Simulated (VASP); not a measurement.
# LuC2 (I4/mmm) in VASP: single point with PBEsol

Aim: the single point of LuC2 with PBEsol.

Program: VASP 6.6.1. These are calculated values, not measurements. Logs are shortened: lines on timing, memory, paths and dates and some standing lists are left out, and cuts for length are marked.

## Step 1: The cell of the first run

Symmetry: I4/mmm, No. 139, tetragonal system. Conventional cell: a = 3.566 Å, b = 3.566 Å, c = 6.058 Å, α = 90.00°, β = 90.00°, γ = 90.00°. Within 3.1 Å of Lu (site symmetry 4/mmm) lie 10 C at 2.38 to 2.60 Å. Within 1.8 Å of C (site symmetry 4mm) lie 1 C at 1.31 Å.

## Step 2: Single point, PBEsol

Contents of INCAR:

```
PREC = Accurate
ENCUT = 600
EDIFF = 1E-6
ISMEAR = -1
SIGMA = 0.15
LREAL = F
LASPH = T
NELM = 120
ALGO = Normal
ISIF = 2
LWAVE = F
LCHARG = F
GGA = PS
NBANDS = 24
GGA_COMPAT = F
```

Contents of KPOINTS:

```
Automatic mesh
0
Gamma
  8 8 8
```

Contents of POSCAR:

```
LuC2
1.0
   -1.7829560000      1.7829560000      3.0289500000
    1.7829560000     -1.7829560000      3.0289500000
    1.7829560000      1.7829560000     -3.0289500000
Lu C
1 2
Direct
    0.0000000000      0.0000000000      0.0000000000
    0.6079370000      0.6079370000      0.0000000000
    0.3920630000      0.3920630000      0.0000000000
```

Potentials or basis: VASP PAW PBE potentials, release 64 (Lu, C).

Run with:

```
$ cat potpaw_PBE.64/Lu/POTCAR potpaw_PBE.64/C/POTCAR > POTCAR
$ mpirun -np 1 vasp_std > vasp.out
```

OUTCAR:

```text
PREC = Accurate
   ENCUT = 600
   EDIFF = 1E-6
   ISMEAR = -1
   LREAL = F
   LASPH = T
   NELM = 120
   ISIF = 2
   GGA = PS

 ion  position               nearest neighbor table
   1  0.000  0.000  0.000-   2 2.38   3 2.38   2 2.60   3 2.60   2 2.60   2 2.60   2 2.60   3 2.60
                             3 2.60   3 2.60
   2  0.608  0.608  0.000-   3 1.31   1 2.38   1 2.60   1 2.60   1 2.60   1 2.60
   3  0.392  0.392  0.000-   2 1.31   1 2.38   1 2.60   1 2.60   1 2.60   1 2.60

  LATTYP: Found a body centered tetragonal cell.
 ALAT       =     3.5659120000
 C/A-ratio  =     1.6988360902

  Lattice vectors:

 A1 = (  -1.7829560000,   1.7829560000,   3.0289500000)
 A2 = (   1.7829560000,  -1.7829560000,   3.0289500000)
 A3 = (   1.7829560000,   1.7829560000,  -3.0289500000)

Analysis of symmetry for initial positions (statically):
=====================================================================
 Subroutine PRICEL returns:
 Original cell was already a primitive cell.

 Routine SETGRP: Setting up the symmetry group for a
 body centered tetragonal supercell.

 Subroutine GETGRP returns: Found 16 space group operations
 (whereof 16 operations were pure point group operations)
 out of a pool of 16 trial point group operations.

The static configuration has the point symmetry D_4h.

Analysis of symmetry for dynamics (positions and initial velocities):
=====================================================================
 Subroutine PRICEL returns:
 Original cell was already a primitive cell.

 Routine SETGRP: Setting up the symmetry group for a
 body centered tetragonal supercell.

 Subroutine GETGRP returns: Found 16 space group operations
 (whereof 16 operations were pure point group operations)
 out of a pool of 16 trial point group operations.

The dynamic configuration has the point symmetry D_4h.

 Subroutine INISYM returns: Found 16 space group operations
 (whereof 16 operations are pure point group operations),
 and found     1 'primitive' translations

----------------------------------------------------------------------------------------

                                     Primitive cell

  volume of cell :      38.5153

  direct lattice vectors                    reciprocal lattice vectors
    -1.782956000  1.782956000  3.028950000     0.000000000  0.280433168  0.165073705
     1.782956000 -1.782956000  3.028950000     0.280433168  0.000000000  0.165073705
     1.782956000  1.782956000 -3.028950000     0.280433168  0.280433168  0.000000000

  length of vectors
     3.941116885  3.941116885  3.941116885     0.325410648  0.325410648  0.396592390

  position of ions in fractional coordinates (direct lattice)
     0.000000000  0.000000000  0.000000000
     0.607937000  0.607937000  0.000000000
     0.392063000  0.392063000  0.000000000

  ion indices of the primitive-cell ions
   primitive index   ion index
                 1           1
                 2           2
                 3           3

----------------------------------------------------------------------------------------

 KPOINTS: Automatic mesh

Automatic generation of k-mesh.
 Grid dimensions read from file:
 generate k-points for:    8    8    8

 Generating k-lattice:

  Cartesian coordinates                     Fractional coordinates (reciprocal lattice)
     0.000000000  0.035054146  0.020634213     0.125000000 -0.000000000  0.000000000
     0.035054146  0.000000000  0.020634213    -0.000000000  0.125000000  0.000000000
     0.035054146  0.035054146  0.000000000     0.000000000  0.000000000  0.125000000

  Length of vectors
     0.040676331  0.040676331  0.049574049

  Shift w.r.t. Gamma in fractional coordinates (k-lattice)
     0.000000000  0.000000000  0.000000000

 Subroutine IBZKPT returns following result:
 ===========================================

 Found     59 irreducible k-points:

 Following reciprocal coordinates:
            Coordinates               Weight
  0.000000  0.000000  0.000000      1.000000
  0.125000 -0.000000  0.000000      8.000000
  0.250000 -0.000000  0.000000      8.000000
  0.375000  0.000000  0.000000      8.000000
  0.500000 -0.000000  0.000000      4.000000
  0.125000  0.125000  0.000000      8.000000
[... 16 lines left out ...]
  0.250000  0.125000  0.125000     16.000000
  0.375000  0.125000  0.125000      8.000000
 [... further k-points ...]
   k-points           NKPTS =     59   k-points in BZ     NKDIM =     59   number of bands    NBANDS=     24
   number of dos      NEDOS =    301   number of ions     NIONS =      3
   total plane-waves  NPLWV =  32768
   dimension x,y,z NGX =    32 NGY =   32 NGZ =   32
   dimension x,y,z NGXF=    64 NGYF=   64 NGZF=   64
   ions per type =               1   2
   NGX,Y,Z   is equivalent  to a cutoff of  13.50, 13.50, 13.50 a.u.
   NGXF,Y,Z  is equivalent  to a cutoff of  27.00, 27.00, 27.00 a.u.
 SYSTEM =  unknown system
   PREC   = accura    normal or accurate (medium, high low for compatibility)
   ISTART =      0    job   : 0-new  1-cont  2-samecut
   ICHARG =      2    charge: 1-file 2-atom 10-const
   ISPIN  =      1    spin polarized calculation?
   LNONCOLLINEAR =      F non collinear calculations
   LSORBIT =      F    spin-orbit coupling
   LASPH  =      T    aspherical Exc in radial PAW
   ENCUT  =  600.0 eV  44.10 Ry    6.64 a.u.   7.87  7.87  7.87*2*pi/ulx,y,z
   NELM   =    120;   NELMIN=  2; NELMDL= -5     # of ELM steps
   EDIFF  = 0.1E-05   stopping-criterion for ELM
   LREAL  =      F    real-space projection
   EDIFFG = 0.1E-04   stopping-criterion for IOM
   NSW    =      0    number of steps for IOM
   IBRION =     -1    ionic relax: 0-MD 1-quasi-New 2-CG
   NFREE  =      0    steps in history (QN), initial steepest desc. (CG)
   ISIF   =      2    stress and relaxation
   ISYM   =      2    0-nonsym 1-usesym 2-fastsym
   POTIM  = 0.5000    time-step for ionic-motion
   TEBEG  =    0.0;   TEEND  =   0.0 temperature during run
   PSTRESS=    0.0 pullay stress
   NELECT =      33.0000    total number of electrons
   NUPDOWN=      -1.0000    fix difference up-down
   EMIN   =  10.00;   EMAX   =-10.00  energy-range for DOS
   EFERMI =   0.00;   METHOD = LEGACY
   ISMEAR =    -1;   SIGMA  =   0.15  broadening in eV -4-tet -1-fermi 0-gaus
   EFERMI_NEDOS =   21; number of points for ismear=-14 and -15
   IALGO  =     38    algorithm
   IMIX   =      4    mixing-type and parameters
     AMIX     =   0.40;   BMIX     =  1.00
     AMIX_MAG =   1.60;   BMIX_MAG =  1.00
  volume/ion in A,a.u.               =      12.84        86.64
  Fermi-wavevector in a.u.,A,eV,Ry     =   1.554897  2.938330 32.894880  2.417705
  Thomas-Fermi vector in A             =   2.658917
   LORBIT       =      0    0 simple, 1 ext, 2 COOP (PROOUT), +10 PAW based schemes
   GGA     = PS    functional components
   LHFCALC =     F    Hartree Fock is set to
   AEXX    =    0.0000 exact exchange contribution
   IVDW    =     0    specifies the selected vdW correction
   LEPSILON=     F    determine dielectric tensor
   LRPA    =     F    only Hartree local field effects (RPA)
 non-spin polarized calculation
  energy-cutoff  :      600.00
  volume of cell :       38.52
 maximum number of plane-waves:      1304
   NGX = 15   NGY = 15   NGZ = 15

 number of electron      33.0000006 magnetization

 Free energy of the ion-electron system (eV)
  ---------------------------------------------------
  ext. energy  EPLUGINS =         0.00000000
  ---------------------------------------------------
  free energy    TOTEN  =       -24.74565410 eV

  energy without entropy =      -24.69634953  energy(sigma->0) =      -24.72100182

 E-fermi :   4.4423     XC(G=0): -11.8815

 val. band max:        4.4214258449   @ k =  -0.1250   0.1250   0.1250
 cond. band min:       4.4696337938   @ k =  -0.2500  -0.3750   0.2500
 fundamental gap:      0.0482079489
 Fermi energy:         4.4422883252

 k-point     1 :       0.0000    0.0000    0.0000
  band No.  band energies     occupation
      1     -51.7246      2.00000
      2     -22.4218      2.00000
      3     -22.4218      2.00000
      4     -22.1880      2.00000
      5     -11.5815      2.00000
      6      -1.8743      2.00000
[... 16 lines left out ...]
     23      13.4463      0.00000
     24      13.4463      0.00000

 k-point     2 :       0.1250   -0.0000    0.0000
  band No.  band energies     occupation
      1     -51.7231      2.00000
      2     -22.4680      2.00000
      3     -22.4204      2.00000
      4     -22.2002      2.00000
      5     -11.4323      2.00000
      6      -2.2407      2.00000
[... 16 lines left out ...]
     23      13.0117      0.00000
     24      13.5423      0.00000

 k-point     3 :       0.2500   -0.0000    0.0000
  band No.  band energies     occupation
      1     -51.7193      2.00000
      2     -22.5798      2.00000
      3     -22.4168      2.00000
      4     -22.2259      2.00000
      5     -11.0581      2.00000
      6      -2.8946      2.00000
[... 16 lines left out ...]
     23      11.7691      0.00000
     24      13.2180      0.00000

 k-point     4 :       0.3750    0.0000    0.0000
  band No.  band energies     occupation
      1     -51.7156      2.00000
      2     -22.6900      2.00000
      3     -22.4132      2.00000
      4     -22.2488      2.00000
      5     -10.6571      2.00000
      6      -3.4985      2.00000
[... 16 lines left out ...]
     23      11.7304      0.00000
     24      12.2372      0.00000

 k-point     5 :       0.5000   -0.0000    0.0000
  band No.  band energies     occupation
      1     -51.7140      2.00000
      2     -22.7349      2.00000
      3     -22.4116      2.00000
      4     -22.2578      2.00000
      5     -10.4803      2.00000
      6      -3.7519      2.00000
[... 16 lines left out ...]
     23      11.5580      0.00000
     24      12.5798      0.00000

 k-point     6 :       0.1250    0.1250    0.0000
  band No.  band energies     occupation
      1     -51.7212      2.00000
      2     -22.4815      2.00000
      3     -22.4569      2.00000
      4     -22.2217      2.00000
      5     -11.2607      2.00000
      6      -2.7560      2.00000
[... 16 lines left out ...]
     23      12.9270      0.00000
     24      13.1662      0.00000
[... 379 lines left out ...]
 k-point    21 :       0.5000    0.5000    0.0000
  band No.  band energies     occupation
      1     -51.7070      2.00000
      2     -22.6851      2.00000
      3     -22.6064      2.00000
      4     -22.2482      2.00000
      5     -10.9176      2.00000
      6      -1.6773      2.00000
[... 16 lines left out ...]
     23      13.3771      0.00000
     24      14.1388      0.00000

 k-point    22 :       0.1250    0.1250    0.1250
  band No.  band energies     occupation
      1     -51.7153      2.00000
      2     -22.5814      2.00000
      3     -22.5239      2.00000
      4     -22.2293      2.00000
      5     -10.9003      2.00000
      6      -2.8472      2.00000
[... 16 lines left out ...]
     23      13.1896      0.00000
     24      13.3812      0.00000

 k-point    23 :       0.2500    0.1250    0.1250
  band No.  band energies     occupation
      1     -51.7119      2.00000
      2     -22.6549      2.00000
      3     -22.5337      2.00000
      4     -22.2458      2.00000
      5     -10.7388      2.00000
      6      -3.0992      2.00000
[... 16 lines left out ...]
     23      12.4918      0.00000
     24      13.1662      0.00000

 k-point    24 :       0.3750    0.1250    0.1250
  band No.  band energies     occupation
      1     -51.7105      2.00000
      2     -22.6914      2.00000
      3     -22.5304      2.00000
      4     -22.2531      2.00000
      5     -10.6745      2.00000
      6      -3.1829      2.00000
[... 16 lines left out ...]
     23      11.5607      0.00000
     24      12.4136      0.00000

 [... further k-points ...]

------------------------ aborting loop because EDIFF is reached ----------------------------------------

  FORCE on cell =-STRESS in cart. coord.  units (eV):
  Direction    XX          YY          ZZ          XY          YZ          ZX
  --------------------------------------------------------------------------------------
  -------------------------------------------------------------------------------------
  Total       -1.0045211     -1.0045211     -1.2429592      0.0000000      0.0000000      0.0000000
  in kB      -41.7865311    -41.7865311    -51.7051853      0.0000000      0.0000000      0.0000000
  external PRESSURE =     -45.0927492 kB  Pullay stress =       0.0000000 kB

 VOLUME and BASIS-vectors are now :
 -----------------------------------------------------------------------------
  energy-cutoff  :      600.00
  volume of cell :       38.52
      direct lattice vectors                 reciprocal lattice vectors
    -1.782956000  1.782956000  3.028950000     0.000000000  0.280433168  0.165073705
     1.782956000 -1.782956000  3.028950000     0.280433168  0.000000000  0.165073705
     1.782956000  1.782956000 -3.028950000     0.280433168  0.280433168  0.000000000

 POSITION                                       TOTAL-FORCE (eV/Angst)
 -----------------------------------------------------------------------------------
      0.00000      0.00000      0.00000         0.000000      0.000000     -0.000000
      0.00000      0.00000      3.68282         0.000000      0.000000      0.144821
      0.00000      0.00000      2.37508        -0.000000     -0.000000     -0.144821
 -----------------------------------------------------------------------------------
    total drift:                                0.000000      0.000000      0.000000

  FREE ENERGIE OF THE ION-ELECTRON SYSTEM (eV)
  ---------------------------------------------------
  free  energy   TOTEN  =       -24.7456541046 eV

  energy  without entropy=      -24.6963495287  energy(sigma->0) =      -24.72100182
```

It took 47 s on 1 thread of Intel Xeon (Emerald Rapids), shared host; peak memory 0.23 GiB.

Results:

- Free energy: -24.7457 eV
- Pressure: -4.5 GPa
- Largest force: 0.145 eV/Å
- Band gap on the k mesh: zero (an odd number of electrons rules out a gap without spin polarisation)

Forces in eV/Å, atoms in the order of the input:
```
Lu   0.000  0.000  0.000
C    0.000  0.000  0.145
C    0.000  0.000 -0.145
```

Stress tensor (GPa, compression positive):
```
-4.18  0.00  0.00
 0.00 -4.18  0.00
 0.00  0.00 -5.17
```

Caveat: the cell stands under tension; the PAW data sets were made with another functional, which shifts forces and pressure a little; spin-orbit coupling is left out, which moves the levels of the heavy elements; an odd number of electrons without spin polarisation forces a metal; a magnetic or distorted state may lie lower.

The gap in the log of VASP goes by the Fermi energy; the results here count the filled bands.